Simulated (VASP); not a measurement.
# CaHI (P4/nmm) in VASP: a series of runs

One crystal, CaHI, is run at these levels: BLYP, PBEsol; tasks: single point.

Everything below comes from runs of VASP 6.6.1. Logs are shortened: lines on timing, memory, paths and dates and some standing lists are left out, and cuts for length are marked.

## (1) The crystal as given

The structure is tetragonal, space group P4/nmm (No. 129). Conventional cell: a = 4.071 Å, b = 4.071 Å, c = 8.941 Å, α = 90.00°, β = 90.00°, γ = 90.00°. Ca (site symmetry 4mm) has 4 H at 2.49 Å as nearest neighbours. H (site symmetry -4m2) is surrounded by 4 Ca at 2.49 Å. Around I (site symmetry 4mm) lie 4 Ca at 3.23 Å and 4 H at 3.55 Å.

## (2) Single point, BLYP

Contents of INCAR:

```
AGGAC = 1.0
AGGAX = 1.0
ALDAC = 0.0
ALDAX = 1.0
ALGO = Normal
EDIFF = 1E-6
ENCUT = 520
GGA = B5
ISIF = 2
ISMEAR = 0
LASPH = T
LCHARG = F
LREAL = F
LWAVE = F
NBANDS = 27
NELM = 80
PREC = Accurate
SIGMA = 0.01
```

Contents of KPOINTS:

```
k-points
0
Gamma
  4 4 2
```

Contents of POSCAR:

```
CaHI
1.0
    4.0710000000      0.0000000000      0.0000000000
    0.0000000000      4.0710000000      0.0000000000
    0.0000000000      0.0000000000      8.9410000000
Ca H I
2 2 2
Direct
    0.0000000000      0.5000000000      0.1600000000
    0.5000000000      0.0000000000      0.8400000000
    0.0000000000      0.0000000000      0.0000000000
    0.5000000000      0.5000000000      0.0000000000
    0.0000000000      0.5000000000      0.6750000000
    0.5000000000      0.0000000000      0.3250000000
```

Potentials or basis: VASP PAW PBE potentials, release 64 (Ca_sv, H, I).

Started as:

```bash
$ cat potpaw_PBE.64/Ca_sv/POTCAR potpaw_PBE.64/H/POTCAR potpaw_PBE.64/I/POTCAR > POTCAR
$ mpirun -np 1 vasp_std > vasp.out
```

OUTCAR:

```text
EDIFF = 1E-6
   ENCUT = 520
   GGA = B5
   ISIF = 2
   ISMEAR = 0
   LASPH = T
   LREAL = F
   NELM = 80
   PREC = Accurate

 ion  position               nearest neighbor table
   1  0.000  0.500  0.160-   6 3.23   6 3.23   6 3.23   6 3.23
   2  0.500  0.000  0.840-   5 3.23   5 3.23   5 3.23   5 3.23
   3  0.000  0.000  0.000-
   4  0.500  0.500  0.000-
   5  0.000  0.500  0.675-   2 3.23   2 3.23   2 3.23   2 3.23
   6  0.500  0.000  0.325-   1 3.23   1 3.23   1 3.23   1 3.23

  LATTYP: Found a simple tetragonal cell.
 ALAT       =     4.0710000000
 C/A-ratio  =     2.1962662736

  Lattice vectors:

 A1 = (   4.0710000000,   0.0000000000,   0.0000000000)
 A2 = (   0.0000000000,   4.0710000000,   0.0000000000)
 A3 = (   0.0000000000,   0.0000000000,   8.9410000000)

Analysis of symmetry for initial positions (statically):
=====================================================================
 Subroutine PRICEL returns:
 Original cell was already a primitive cell.

 Routine SETGRP: Setting up the symmetry group for a
 simple tetragonal supercell.

 Subroutine GETGRP returns: Found 16 space group operations
 (whereof  8 operations were pure point group operations)
 out of a pool of 16 trial point group operations.

The static configuration has the point symmetry D_2d.
 The point group associated with its full space group is D_4h.

Analysis of symmetry for dynamics (positions and initial velocities):
=====================================================================
 Subroutine PRICEL returns:
 Original cell was already a primitive cell.

 Routine SETGRP: Setting up the symmetry group for a
 simple tetragonal supercell.

 Subroutine GETGRP returns: Found 16 space group operations
 (whereof  8 operations were pure point group operations)
 out of a pool of 16 trial point group operations.

The dynamic configuration has the point symmetry D_2d.
 The point group associated with its full space group is D_4h.

 Subroutine INISYM returns: Found 16 space group operations
 (whereof  8 operations are pure point group operations),
 and found     1 'primitive' translations

----------------------------------------------------------------------------------------

                                     Primitive cell

  volume of cell :     148.1796

  direct lattice vectors                    reciprocal lattice vectors
     4.071000000  0.000000000  0.000000000     0.245639892  0.000000000  0.000000000
     0.000000000  4.071000000  0.000000000     0.000000000  0.245639892  0.000000000
     0.000000000  0.000000000  8.941000000     0.000000000  0.000000000  0.111844313

  length of vectors
     4.071000000  4.071000000  8.941000000     0.245639892  0.245639892  0.111844313

  position of ions in fractional coordinates (direct lattice)
     0.000000000  0.500000000  0.160000000
     0.500000000  0.000000000  0.840000000
     0.000000000  0.000000000  0.000000000
     0.500000000  0.500000000  0.000000000
     0.000000000  0.500000000  0.675000000
     0.500000000  0.000000000  0.325000000

  ion indices of the primitive-cell ions
   primitive index   ion index
                 1           1
                 2           2
                 3           3
                 4           4
                 5           5
                 6           6

----------------------------------------------------------------------------------------

 KPOINTS: k-points

Automatic generation of k-mesh.
 Grid dimensions read from file:
 generate k-points for:    4    4    2

 Generating k-lattice:

  Cartesian coordinates                     Fractional coordinates (reciprocal lattice)
     0.061409973  0.000000000  0.000000000     0.250000000  0.000000000  0.000000000
     0.000000000  0.061409973  0.000000000     0.000000000  0.250000000  0.000000000
     0.000000000  0.000000000  0.055922156     0.000000000  0.000000000  0.500000000

  Length of vectors
     0.061409973  0.061409973  0.055922156

  Shift w.r.t. Gamma in fractional coordinates (k-lattice)
     0.000000000  0.000000000  0.000000000

 Subroutine IBZKPT returns following result:
 ===========================================

 Found     12 irreducible k-points:

 Following reciprocal coordinates:
            Coordinates               Weight
  0.000000  0.000000  0.000000      1.000000
  0.250000  0.000000  0.000000      4.000000
  0.500000  0.000000  0.000000      2.000000
  0.250000  0.250000  0.000000      4.000000
  0.500000  0.250000  0.000000      4.000000
  0.500000  0.500000  0.000000      1.000000
  0.000000  0.000000  0.500000      1.000000
  0.250000  0.000000  0.500000      4.000000
  0.500000  0.000000  0.500000      2.000000
  0.250000  0.250000  0.500000      4.000000
  0.500000  0.250000  0.500000      4.000000
  0.500000  0.500000  0.500000      1.000000
   k-points           NKPTS =     12   k-points in BZ     NKDIM =     12   number of bands    NBANDS=     27
   number of dos      NEDOS =    301   number of ions     NIONS =      6
   total plane-waves  NPLWV =  63000
   dimension x,y,z NGX =    30 NGY =   30 NGZ =   70
   dimension x,y,z NGXF=    60 NGYF=   60 NGZF=  140
   ions per type =               2   2   2
   NGX,Y,Z   is equivalent  to a cutoff of  12.25, 12.25, 13.02 a.u.
   NGXF,Y,Z  is equivalent  to a cutoff of  24.50, 24.50, 26.03 a.u.
 SYSTEM =  unknown system
   PREC   = accura    normal or accurate (medium, high low for compatibility)
   ISTART =      0    job   : 0-new  1-cont  2-samecut
   ICHARG =      2    charge: 1-file 2-atom 10-const
   ISPIN  =      1    spin polarized calculation?
   LNONCOLLINEAR =      F non collinear calculations
   LSORBIT =      F    spin-orbit coupling
   LASPH  =      T    aspherical Exc in radial PAW
   ENCUT  =  520.0 eV  38.22 Ry    6.18 a.u.   7.57  7.57 16.62*2*pi/ulx,y,z
   NELM   =     80;   NELMIN=  2; NELMDL= -5     # of ELM steps
   EDIFF  = 0.1E-05   stopping-criterion for ELM
   LREAL  =      F    real-space projection
   EDIFFG = 0.1E-04   stopping-criterion for IOM
   NSW    =      0    number of steps for IOM
   IBRION =     -1    ionic relax: 0-MD 1-quasi-New 2-CG
   NFREE  =      0    steps in history (QN), initial steepest desc. (CG)
   ISIF   =      2    stress and relaxation
   ISYM   =      2    0-nonsym 1-usesym 2-fastsym
   POTIM  = 0.5000    time-step for ionic-motion
   TEBEG  =    0.0;   TEEND  =   0.0 temperature during run
   PSTRESS=    0.0 pullay stress
   NELECT =      36.0000    total number of electrons
   NUPDOWN=      -1.0000    fix difference up-down
   EMIN   =  10.00;   EMAX   =-10.00  energy-range for DOS
   EFERMI =   0.00;   METHOD = LEGACY
   ISMEAR =     0;   SIGMA  =   0.01  broadening in eV -4-tet -1-fermi 0-gaus
   EFERMI_NEDOS =   21; number of points for ismear=-14 and -15
   IALGO  =     38    algorithm
   IMIX   =      4    mixing-type and parameters
     AMIX     =   0.40;   BMIX     =  1.00
     AMIX_MAG =   1.60;   BMIX_MAG =  1.00
  volume/ion in A,a.u.               =      24.70       166.66
  Fermi-wavevector in a.u.,A,eV,Ry     =   1.021518  1.930390 14.197680  1.043500
  Thomas-Fermi vector in A             =   2.155148
   LORBIT       =      0    0 simple, 1 ext, 2 COOP (PROOUT), +10 PAW based schemes
   GGA     = B5    functional components
   LHFCALC =     F    Hartree Fock is set to
   AEXX    =    0.0000 exact exchange contribution
   IVDW    =     0    specifies the selected vdW correction
   LEPSILON=     F    determine dielectric tensor
   LRPA    =     F    only Hartree local field effects (RPA)
 non-spin polarized calculation
 Gauss-broadening in eV      SIGMA  =   0.01
  energy-cutoff  :      520.00
  volume of cell :      148.18
 maximum number of plane-waves:      4028
   NGX = 15   NGY = 15   NGZ = 33

 number of electron      36.0000003 magnetization

 Free energy of the ion-electron system (eV)
  ---------------------------------------------------
  ext. energy  EPLUGINS =         0.00000000
  ---------------------------------------------------
  free energy    TOTEN  =       -18.41431290 eV

  energy without entropy =      -18.41431290  energy(sigma->0) =      -18.41431290

 E-fermi :   2.3977     XC(G=0):  -8.0127

 val. band max:        2.3406663372   @ k =   0.0000   0.0000   0.5000
 cond. band min:       5.7066056132   @ k =   0.0000   0.0000   0.5000
 fundamental gap:      3.3659392760
 Fermi energy:         2.3976922137

 k-point     1 :       0.0000    0.0000    0.0000
  band No.  band energies     occupation
      1     -37.3887      2.00000
      2     -37.3831      2.00000
      3     -18.5401      2.00000
      4     -18.4923      2.00000
      5     -18.4595      2.00000
      6     -18.4595      2.00000
[... 19 lines left out ...]
     26       7.7211      0.00000
     27       7.8042      0.00000

 k-point     2 :       0.2500    0.0000    0.0000
  band No.  band energies     occupation
      1     -37.3864      2.00000
      2     -37.3825      2.00000
      3     -18.5312      2.00000
      4     -18.5078      2.00000
      5     -18.4743      2.00000
      6     -18.4729      2.00000
[... 19 lines left out ...]
     26       7.9473      0.00000
     27       8.2508      0.00000

 k-point     3 :       0.5000    0.0000    0.0000
  band No.  band energies     occupation
      1     -37.3830      2.00000
      2     -37.3830      2.00000
      3     -18.5300      2.00000
      4     -18.5300      2.00000
      5     -18.4887      2.00000
      6     -18.4887      2.00000
[... 234 lines left out ...]
      1     -37.3816      2.00000
      2     -37.3816      2.00000
      3     -18.5205      2.00000
      4     -18.5205      2.00000
      5     -18.4924      2.00000
      6     -18.4924      2.00000
[... 19 lines left out ...]
     26       8.2809      0.00000
     27       8.5443      0.00000

 k-point    12 :       0.5000    0.5000    0.5000
  band No.  band energies     occupation
      1     -37.3802      2.00000
      2     -37.3802      2.00000
      3     -18.5156      2.00000
      4     -18.5156      2.00000
      5     -18.4991      2.00000
      6     -18.4991      2.00000
[... 19 lines left out ...]
     26       8.4601      0.00000
     27       8.5223      0.00000

------------------------ aborting loop because EDIFF is reached ----------------------------------------

  FORCE on cell =-STRESS in cart. coord.  units (eV):
  Direction    XX          YY          ZZ          XY          YZ          ZX
  --------------------------------------------------------------------------------------
  -------------------------------------------------------------------------------------
  Total        0.7866154      0.7866154      0.2769439      0.0000000      0.0000000      0.0000000
  in kB        8.5052040      8.5052040      2.9944294      0.0000000      0.0000000      0.0000000
  external PRESSURE =       6.6682792 kB  Pullay stress =       0.0000000 kB

 VOLUME and BASIS-vectors are now :
 -----------------------------------------------------------------------------
  energy-cutoff  :      520.00
  volume of cell :      148.18
      direct lattice vectors                 reciprocal lattice vectors
     4.071000000  0.000000000  0.000000000     0.245639892  0.000000000  0.000000000
     0.000000000  4.071000000  0.000000000     0.000000000  0.245639892  0.000000000
     0.000000000  0.000000000  8.941000000     0.000000000  0.000000000  0.111844313

 POSITION                                       TOTAL-FORCE (eV/Angst)
 -----------------------------------------------------------------------------------
      0.00000      2.03550      1.43056         0.000000      0.000000     -0.986137
      2.03550      0.00000      7.51044        -0.000000      0.000000      0.986137
      0.00000      0.00000      0.00000         0.000000     -0.000000      0.000000
      2.03550      2.03550      0.00000         0.000000      0.000000      0.000000
      0.00000      2.03550      6.03517         0.000000      0.000000     -0.109712
      2.03550      0.00000      2.90583         0.000000      0.000000      0.109712
 -----------------------------------------------------------------------------------
    total drift:                                0.000000      0.000000      0.000000

  FREE ENERGIE OF THE ION-ELECTRON SYSTEM (eV)
  ---------------------------------------------------
  free  energy   TOTEN  =       -18.4143128984 eV

  energy  without entropy=      -18.4143128984  energy(sigma->0) =      -18.41431290
```

Run time: 46 s. Hardware: 1 thread of Intel Xeon Platinum 8559C (Emerald Rapids), shared host; peak memory 0.25 GiB.

Results:

```
Free energy            : -18.4143 eV
Pressure               : 0.7 GPa
Largest force          : 0.986 eV/Å
Band gap on the k mesh : 3.37 eV, direct
```

Forces in eV/Å, atoms in the order of the input:
```
Ca   0.000  0.000 -0.986
Ca   0.000  0.000  0.986
H    0.000  0.000  0.000
H    0.000  0.000  0.000
I    0.000  0.000 -0.110
I    0.000  0.000  0.110
```

Stress tensor (GPa, compression positive):
```
0.85 0.00 0.00
0.00 0.85 0.00
0.00 0.00 0.30
```

Levels at points of the mesh, in eV from the valence-band top:
```csv
k point,band 16,band 17,band 18,band 19,band 20,band 21
"(0.00, 0.00, 0.00)",-0.47,-0.47,-0.17,3.43,4.05,4.79
"(0.50, 0.00, 0.00)",-0.54,-0.35,-0.35,3.84,3.84,4.70
"(0.50, 0.50, 0.00)",-1.23,-1.11,-1.11,3.47,3.47,5.70
"(0.00, 0.00, 0.50)",-0.46,-0.17,0.00,3.37,4.26,4.46
"(0.50, 0.00, 0.50)",-0.83,-0.54,-0.54,4.13,4.13,4.80
"(0.50, 0.50, 0.50)",-1.26,-1.06,-1.06,4.14,4.14,4.73
```

Caveat: the PAW data sets were made with another functional, which shifts forces and pressure a little; spin-orbit coupling is left out, which moves the levels of the heavy elements.

## (3) Single point, PBEsol

Contents of INCAR:

```
PREC = Accurate
ENCUT = 520
EDIFF = 1E-6
ISMEAR = 0
SIGMA = 0.01
LREAL = F
LASPH = T
NELM = 80
ALGO = Normal
ISIF = 2
LWAVE = F
LCHARG = T
GGA = PS
LELF = T
LVHAR = T
NBANDS = 27
```

Contents of KPOINTS:

```
regular mesh
0
Gamma
  4 4 2
```

POSCAR is that of step 2.

Potentials or basis: VASP PAW PBE potentials, release 64 (Ca_sv, H, I).

Started as:

```bash
$ cat potpaw_PBE.64/Ca_sv/POTCAR potpaw_PBE.64/H/POTCAR potpaw_PBE.64/I/POTCAR > POTCAR
$ mpirun -np 1 vasp_std > vasp.out
```

Wall time 30 s (1 thread of Intel Xeon Platinum 8559C (Emerald Rapids), shared host); peak memory 0.25 GiB.

It converged, with:

* Free energy: -20.9461 eV
* Pressure: -2.6 GPa
* Largest force: 0.848 eV/Å
* Band gap on the k mesh: 3.21 eV, direct

Forces on the atoms (eV/Å):
```
Ca   0.000  0.000 -0.848
Ca   0.000  0.000  0.848
H    0.000  0.000  0.000
H    0.000  0.000  0.000
I    0.000  0.000  0.041
I    0.000  0.000 -0.041
```

Stress tensor (GPa, compression positive):
```
-2.49  0.00  0.00
 0.00 -2.49  0.00
 0.00  0.00 -2.93
```

Levels at points of the mesh, in eV from the valence-band top:
```
           k point  band 16  band 17  band 18  band 19  band 20  band 21
(0.00, 0.00, 0.00)    -0.52    -0.52    -0.05     3.29     3.88     4.79
(0.50, 0.00, 0.00)    -0.59    -0.31    -0.31     3.70     3.70     4.75
(0.50, 0.50, 0.00)    -1.33    -1.02    -1.02     3.22     3.22     5.59
(0.00, 0.00, 0.50)    -0.51    -0.04     0.00     3.21     3.92     4.28
(0.50, 0.00, 0.50)    -0.83    -0.59    -0.59     4.06     4.06     4.87
(0.50, 0.50, 0.50)    -1.36    -0.97    -0.97     3.96     3.96     4.49
```

Caveat: the PAW data sets were made with another functional, which shifts forces and pressure a little; spin-orbit coupling is left out, which moves the levels of the heavy elements. As with any semilocal functional, this PBEsol gap is likely too small.
